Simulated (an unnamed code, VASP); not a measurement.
# Al8Ga4P12O47 (V_O2) in two plane-wave programs, part 2 of 4

Wanted: the spread between two codes on one cell, functional and k mesh. Of the first pair: The structure shown is the start of the unnamed-code relaxation below; VASP solves that cell, so the two are compared at the walk's first step.

VASP 6.6.1 and the unnamed code.

So far: Starting point; the unnamed code: relaxation, PBEsol.

## (3) VASP: single point, PBEsol, start cell, pair 1

Level of this step: PBEsol; plane waves and PAW (Al, Ga_d, P, O) (VASP).

The same cell, functional and mesh now go to VASP, with its own data sets.

Lines of VASP's logs that name or quote its potential files are left out.

INCAR

```
SYSTEM = Al8Ga4P12O47
PREC = Accurate
ENCUT = 520
EDIFF = 1E-06
NELM = 120
ISMEAR = 0
SIGMA = 0.01
LREAL = Auto
ALGO = Normal
GGA = PS
NBANDS = 264
LORBIT = 11
LWAVE = .FALSE.
LCHARG = .FALSE.
ISIF = 2
ISYM = 0
LASPH = .TRUE.
GGA_COMPAT = .FALSE.
EFERMI = MIDGAP
NCORE = 2
```

POSCAR

```
Al8Ga4P12O47
1.0
    8.5754128112     -4.9779479945     -0.0427180058
    8.5754128112      4.9779479945     -0.0427180058
   -0.0838676572      0.0000000000     11.0343038487
Al Ga P O
8 4 12 47
Direct
    0.2733670347      0.4962022273      0.1654524372
    0.0020725288      0.2339572334      0.8307808854
    0.2671716542      0.0033627522      0.1634602165
    0.0047588084      0.7287498995      0.8343856718
    0.7663135667      0.5031370528      0.1634850212
    0.5025321702      0.2261990302      0.8304377937
    0.7739986765      0.9958943253      0.1671338151
    0.4997917618      0.7279417950      0.8360680887
    0.2328379662      0.2651723739      0.4957363948
    0.2361559790      0.7687672082      0.4976313313
    0.7321477833      0.2628280952      0.5019681768
    0.7300382783      0.7710087746      0.5027221303
    0.2372045585      0.2602437707      0.0015831538
    0.2678733678      0.0030598339      0.6629259830
    0.4961883318      0.2375247215      0.3323249757
    0.2343853553      0.7606580289      0.0006412973
    0.2709728945      0.4966676991      0.6659537544
    0.4973494599      0.7370478258      0.3317524187
    0.7373774482      0.2683365899      0.0009425242
    0.7667202533      0.9984990899      0.6693254731
    0.9942556232      0.2316460089      0.3294781549
    0.7349265549      0.7662786302      0.9955784698
    0.7674571148      0.5046747391      0.6714721687
    0.9937223376      0.7372216667      0.3313838848
    0.2056454840      0.4555470501      0.5598216173
    0.4448319164      0.3493546233      0.2301414842
    0.3535098384      0.2021751919      0.8949400788
    0.0479959436      0.2878839459      0.4428251375
    0.1462936272      0.0619361770      0.7643176477
    0.2974722888      0.1481382658      0.1025479822
    0.2134657431      0.4165996451      0.0509469509
    0.4237562898      0.3633394272      0.7186285848
    0.3721585918      0.1995290262      0.3742601628
    0.0796975769      0.2945286682      0.9466883767
    0.1320701782      0.0791359169      0.2792548896
    0.3051647695      0.1328272921      0.6284035896
    0.2099100618      0.9456290777      0.5573559884
    0.4358402098      0.8539134806      0.2338722715
    0.3540764065      0.7104176142      0.8953947795
    0.0446372461      0.7978003977      0.4418814565
    0.1459118076      0.5626941850      0.7721201402
    0.2952986366      0.6402058156      0.1029701466
    0.2091828917      0.9224115160      0.0460270501
    0.4182887170      0.8694175762      0.7121940226
    0.0727694361      0.7937205195      0.9486859222
    0.1350433482      0.5755431289      0.2871116185
    0.3034615251      0.6317678878      0.6240938468
    0.7066280244      0.4513280491      0.5611382158
    0.9410007340      0.3492199434      0.2295989570
    0.8544413491      0.2072580110      0.8932083813
    0.5528404354      0.2895224977      0.4403114262
    0.6507325843      0.0592195747      0.7703427291
    0.7894203960      0.1494335975      0.1001049079
    0.7083450794      0.4237820423      0.0545075812
    0.9245044257      0.3649079810      0.7195344841
    0.8666692834      0.1971715297      0.3685108017
    0.5789341546      0.2931917159      0.9454701104
    0.6340513521      0.0767305438      0.2878007737
    0.8018904455      0.1303780063      0.6320532536
    0.7027040120      0.9522751207      0.5589074302
    0.9356772898      0.8587477999      0.2297417487
    0.8560247527      0.7080055286      0.9009827345
    0.5489288126      0.7879972001      0.4410932379
    0.6423298407      0.5656020403      0.7679423693
    0.7893146157      0.6492010587      0.1001070422
    0.7051759555      0.9271178080      0.0516748806
    0.9263501544      0.8673764568      0.7167025244
    0.8708945327      0.7018636386      0.3708649090
    0.5832421605      0.7866834181      0.9508594863
    0.6283943253      0.5795904807      0.2801959910
    0.8000913173      0.6298040823      0.6316061598
```

KPOINTS

```
Points of the shifted mesh
1
Reciprocal
 0.2500000000  0.2500000000  0.2500000000 1
```

Potentials, in the order of the species: Al, Ga_d, P and O (PBE family, release 64).

Run with:

```bash
$ mpirun -np 8 vasp_std
```

Numbers of over 12 decimals in the logs are rounded to 6 here.

What it wrote:

```text
[banner, memory and clock lines left out]
running    8 mpi-ranks, on    1 nodes
[...]
|                                                                             |
|               ----> ADVICE to this user running VASP <----                  |
|                                                                             |
|     You enforced a specific xc type in the INCAR file but a different       |
|     [... a line on the potential file left out ...]
|     I HOPE YOU KNOW WHAT YOU ARE DOING!                                     |
|                                                                             |

 LDA part: xc-table for (Slater+PW92), standard interpolation
 POSCAR, INCAR and KPOINTS ok, starting setup
[...]
entering main loop
       N       E                     dE             d eps       ncg     rms          rms(c)
DAV:   1     0.529754849596E+04    0.52975E+04   -0.18257E+05   528   0.172E+03
DAV:   2     0.265155558549E+03   -0.50324E+04   -0.47342E+04   632   0.462E+02
DAV:   3    -0.537721003256E+03   -0.80288E+03   -0.78619E+03   616   0.204E+02
DAV:   4    -0.597840411135E+03   -0.60119E+02   -0.59593E+02   784   0.566E+01
[...]
DAV:  16    -0.533118083312E+03    0.14712E-05   -0.91922E-06   704   0.134E-02    0.610E-03
DAV:  17    -0.533118081626E+03    0.16853E-05   -0.48571E-06   560   0.110E-02    0.344E-03
DAV:  18    -0.533118081713E+03   -0.86424E-07   -0.34409E-06   536   0.573E-03
   1 F= -.53311808E+03 E0= -.53311808E+03  d E =0.000000E+00
```

Parts of OUTCAR (step 3):

```text
  Total        8.4774173     -3.6020446     12.1778438      3.2241461     -8.8754397      5.1358942
  in kB       14.4181740     -6.1262652     20.7117645      5.4835450    -15.0951203      8.7349972
  external PRESSURE =       9.6678911 kB  Pullay stress =       0.0000000 kB

 POSITION                                       TOTAL-FORCE (eV/Angst)
 -----------------------------------------------------------------------------------
      6.58550      1.10926      1.79278        -1.163838      0.323590      1.082746
      1.95438      1.15431      9.15701        -0.979962     -1.053743      0.755512
      2.30624     -1.31323      1.79211        -0.196596     -0.539799      0.365210
      6.22016      3.60399      9.17553        -0.728116      1.119427     -1.012884
     10.87235     -1.31008      1.74971         1.065609     -0.339901      1.659901
      6.17952     -1.37557      9.13217        -0.196132      0.510602      1.433341
     15.16355      1.10458      1.76860        -0.013192      3.064942     -0.283057
     10.45820      1.13572      9.17298         1.434614      1.199092     -1.366439
      4.22907      0.16096      5.44883         0.130450      0.392803      0.810939
      8.57590      2.65131      5.44809        -0.317775     -1.521217     -1.865050
      8.49023     -2.33625      5.49637         1.145491     -0.387474      0.292534
     12.82994      0.20395      5.48307        -0.690030     -0.929937     -0.627790
      4.26569      0.11469     -0.00378         1.705508      1.756999     -2.965750
      2.26777     -1.31823      7.30335         0.458397     -0.092058      1.365008
[...]
-----------------------------------------------------------------------------------
    total drift:                               -0.017361      0.018548     -0.000727

  FREE ENERGIE OF THE ION-ELECTRON SYSTEM (eV)
  ---------------------------------------------------
  free  energy   TOTEN  =      -533.1180817127 eV

  energy  without entropy=     -533.1180817127  energy(sigma->0) =     -533.11808171

[... 3 further parts left out ...]
[key lines of the parts left out:]
E-fermi :   3.8365
```

The run ends at a pressure of 0.97 GPa, with forces up to 5.4 eV/Å.

## (4) Side by side

Known differences besides the potentials themselves: fixed occupations in the unnamed code, narrow Gaussian smearing in VASP; the cutoff is 420 eV in the unnamed code and 520 eV in VASP (PREC = Accurate, projectors in real space); the unnamed code makes its cores anew for this functional, VASP keeps those of its PBE data sets. Total energies have different zeros and are not compared.

Forces on 10 of the 71 atoms, those with the largest forces and the largest differences (eV/Å; atoms numbered as in POSCAR):

| atom | unnamed code x, y, z | VASP x, y, z |
| --- | --- | --- |
| P13 | 1.719, 1.778, -3.037 | 1.706, 1.757, -2.966 |
| P15 | -1.483, -3.977, -0.234 | -1.464, -3.942, -0.242 |
| P17 | 2.856, 1.505, 2.728 | 2.817, 1.483, 2.703 |
| P18 | -5.321, -0.806, 0.949 | -5.304, -0.741, 0.959 |
| P22 | 1.477, 1.254, 3.617 | 1.445, 1.244, 3.562 |
| O30 | -1.429, -1.589, 1.869 | -1.425, -1.521, 1.787 |
| O38 | 1.454, 2.028, -2.675 | 1.421, 1.998, -2.613 |
| O61 | 0.313, -2.271, 0.764 | 0.289, -2.341, 0.824 |
| O62 | 0.841, -1.230, -1.903 | 0.833, -1.166, -1.837 |
| O63 | 2.911, -0.454, 2.617 | 2.907, -0.488, 2.557 |

The forces differ by 30 meV/Å r.m.s., which is 2.3 % of the r.m.s. force of 1.266 eV/Å (both taken over all components).

## (5) the unnamed code: relaxation, PBEsol

The two programs are compared at the cell with which this relaxation starts, whose forces are those of its first step.

The structure compared here is the start of the unnamed-code relaxation; VASP solves that cell, so the two are compared at the walk's first step.

input.yaml

```yaml
crystal:
  lattice:
    - [8.57541281, -4.97794799, -0.04271801]
    - [8.57541281, 4.97794799, -0.04271801]
    - [-0.08386766, 0.0, 11.03430385]
  atoms:
    - { symbol: Al, position: [0.26871419, 0.50057955, 0.16742231] }
    - { symbol: Al, position: [-0.00057955, 0.23128581, 0.83257769] }
    - { symbol: Ga, position: [0.23343575, 0.26656425, 0.5] }
    - { symbol: P, position: [0.23433128, 0.26566872, 0.0] }
    - { symbol: P, position: [0.26811048, 0.00218213, 0.66739529] }
    - { symbol: P, position: [0.49781787, 0.23188952, 0.33260471] }
    - { symbol: O, position: [0.20745554, 0.45134764, 0.55667821] }
    - { symbol: O, position: [0.44011915, 0.35410255, 0.2316637] }
    - { symbol: O, position: [0.35430687, 0.20588911, 0.89753616] }
    - { symbol: O, position: [0.04865236, 0.29254446, 0.44332179] }
    - { symbol: O, position: [0.14589745, 0.05988085, 0.7683363] }
    - { symbol: O, position: [0.29411089, 0.14569313, 0.10246384] }
    - { symbol: O, position: [0.20848048, 0.4215806, 0.05038338] }
    - { symbol: O, position: [0.42096151, 0.36823072, 0.71622935] }
    - { symbol: O, position: [0.3676206, 0.19960703, 0.37217115] }
    - { symbol: O, position: [0.0784194, 0.29151952, 0.94961662] }
    - { symbol: O, position: [0.13176928, 0.07903849, 0.28377065] }
    - { symbol: O, position: [0.30039297, 0.1323794, 0.62782885] }
    - { symbol: Al, position: [0.26871419, 1.00057955, 0.16742231] }
    - { symbol: Al, position: [-0.00057955, 0.73128581, 0.83257769] }
    - { symbol: Ga, position: [0.23343575, 0.76656425, 0.5] }
    - { symbol: P, position: [0.23433128, 0.76566872, 0.0] }
    - { symbol: P, position: [0.26811048, 0.50218213, 0.66739529] }
    - { symbol: P, position: [0.49781787, 0.73188952, 0.33260471] }
    - { symbol: O, position: [0.20745554, 0.95134764, 0.55667821] }
    - { symbol: O, position: [0.44011915, 0.85410255, 0.2316637] }
    - { symbol: O, position: [0.35430687, 0.70588911, 0.89753616] }
    - { symbol: O, position: [0.04865236, 0.79254446, 0.44332179] }
    - { symbol: O, position: [0.14589745, 0.55988085, 0.7683363] }
    - { symbol: O, position: [0.29411089, 0.64569313, 0.10246384] }
    - { symbol: O, position: [0.20848048, 0.9215806, 0.05038338] }
    - { symbol: O, position: [0.42096151, 0.86823072, 0.71622935] }
    - { symbol: O, position: [0.0784194, 0.79151952, 0.94961662] }
    - { symbol: O, position: [0.13176928, 0.57903849, 0.28377065] }
    - { symbol: O, position: [0.30039297, 0.6323794, 0.62782885] }
    - { symbol: Al, position: [0.76871419, 0.50057955, 0.16742231] }
    - { symbol: Al, position: [0.49942045, 0.23128581, 0.83257769] }
    - { symbol: Ga, position: [0.73343575, 0.26656425, 0.5] }
    - { symbol: P, position: [0.73433128, 0.26566872, 0.0] }
    - { symbol: P, position: [0.76811048, 0.00218213, 0.66739529] }
    - { symbol: P, position: [0.99781787, 0.23188952, 0.33260471] }
    - { symbol: O, position: [0.70745554, 0.45134764, 0.55667821] }
    - { symbol: O, position: [0.94011915, 0.35410255, 0.2316637] }
    - { symbol: O, position: [0.85430687, 0.20588911, 0.89753616] }
    - { symbol: O, position: [0.54865236, 0.29254446, 0.44332179] }
    - { symbol: O, position: [0.64589745, 0.05988085, 0.7683363] }
    - { symbol: O, position: [0.79411089, 0.14569313, 0.10246384] }
    - { symbol: O, position: [0.70848048, 0.4215806, 0.05038338] }
    - { symbol: O, position: [0.92096151, 0.36823072, 0.71622935] }
    - { symbol: O, position: [0.8676206, 0.19960703, 0.37217115] }
    - { symbol: O, position: [0.5784194, 0.29151952, 0.94961662] }
    - { symbol: O, position: [0.63176928, 0.07903849, 0.28377065] }
    - { symbol: O, position: [0.80039297, 0.1323794, 0.62782885] }
    - { symbol: Al, position: [0.76871419, 1.00057955, 0.16742231] }
    - { symbol: Al, position: [0.49942045, 0.73128581, 0.83257769] }
    - { symbol: Ga, position: [0.73343575, 0.76656425, 0.5] }
    - { symbol: P, position: [0.73433128, 0.76566872, 0.0] }
    - { symbol: P, position: [0.76811048, 0.50218213, 0.66739529] }
    - { symbol: P, position: [0.99781787, 0.73188952, 0.33260471] }
    - { symbol: O, position: [0.70745554, 0.95134764, 0.55667821] }
    - { symbol: O, position: [0.94011915, 0.85410255, 0.2316637] }
    - { symbol: O, position: [0.85430687, 0.70588911, 0.89753616] }
    - { symbol: O, position: [0.54865236, 0.79254446, 0.44332179] }
    - { symbol: O, position: [0.64589745, 0.55988085, 0.7683363] }
    - { symbol: O, position: [0.79411089, 0.64569313, 0.10246384] }
    - { symbol: O, position: [0.70848048, 0.9215806, 0.05038338] }
    - { symbol: O, position: [0.92096151, 0.86823072, 0.71622935] }
    - { symbol: O, position: [0.8676206, 0.69960703, 0.37217115] }
    - { symbol: O, position: [0.5784194, 0.79151952, 0.94961662] }
    - { symbol: O, position: [0.63176928, 0.57903849, 0.28377065] }
    - { symbol: O, position: [0.80039297, 0.6323794, 0.62782885] }
  host:
    repeats: [2, 2, 1]
    atoms:
      - { symbol: Al, position: [0.53742837, 1.00115911, 0.16742231] }
      - { symbol: Al, position: [-0.00115911, 0.46257163, 0.83257769] }
      # ... 16 more atoms of the perfect host
total_charge: 2
basis:
  ecutwfc: 420
  xc_grid: 2
hamiltonian:
  xc: pbesol
kpoints:
  mp_grid: { grid: [1, 1, 1], shift: [0.25, 0.25, 0.25] }
scf:
  occupations: { method: fermi_dirac, width: 0.01 }
  max_iter: 100
output:
  forces: true
  charged_corrections:
    epsilon: [2.54, 2.5, 2.55]
    static_epsilon: [5.26, 4.93, 5.05]
    defect_position: [0.367621, 0.699607, 0.372171]
relax:
  f_tol: 0.02
  max_steps: 80
  random_displacement: { amplitude: 0.05, seed: 1141 }
checkpoint:
  write: "../qp2.relax_smeared.run"
  compress: false
  write_wavefunctions: true
  write_every: 100000
```

Run with:

```bash
$ dft run input.yaml --threads 4 --pin off --max-ram 7536MiB --backend cpu --events-out ev --progress --plain --runs-dir out
```

What it wrote:

```text
[...]
Crystal: 71 atoms, lattice volume = 942.028 Å³
Basis set: ecut = 420 eV, 18429 PW (Γ), exchange–correlation on 144×144×150 points (8 copies of the dense FFT grid, shifted against one another)
Bands: 279, of which v1, the nominal top of the filled ones, is band 208 counted from 1 (207 counted from 0)
Symmetry: 1 space group operations
k-points: 1
[...]
SCF iter   1: F=—  HF=-54469.941457 eV  |F-HF|=—  |Δ(HF+E_count)|=         —  Δρ=1.71e-2  dr2=8.38e0  ethr=1.77e-3  ⟨swp⟩=8.0  Hψ=1368  notcnv=0  defer=43
[...]
- { symbol: Al, position: [0.762866, 1.009334, 0.164530] }
    - { symbol: Al, position: [0.502474, 0.721121, 0.833604] }
    - { symbol: Ga, position: [0.748747, 0.756506, 0.509533] }
    - { symbol: P, position: [0.727234, 0.777762, -0.00538464] }
    - { symbol: P, position: [0.773191, 0.493184, 0.669656] }
    - { symbol: P, position: [0.984683, 0.736632, 0.328622] }
[...]
- { symbol: O, position: [0.848420, 0.706397, 0.363763] }
    - { symbol: O, position: [0.573826, 0.794108, 0.948326] }
    - { symbol: O, position: [0.645090, 0.583017, 0.269971] }
    - { symbol: O, position: [0.807186, 0.624873, 0.633420] }
```

Elapsed: 3.9 min, on 4 threads of Arm Neoverse V1, shared host; peak memory 1.8 GiB.

[end of part 2 of 4]

[Lines on the potential files, build, host, timing and source positions are cut from VASP's logs without a mark.]

[Logs are printed without paths, hosts, clocks, repeated set-up lines and the standing remarks that a program may print on its own settings, such as how far it seeks lower states.]

[Hosts, paths, dates, database ids (printed as entryN), source tags and the programs' standing remarks are cut or masked in the printed files.]

[VASP runs that did not converge can be left out without a line of their own.]
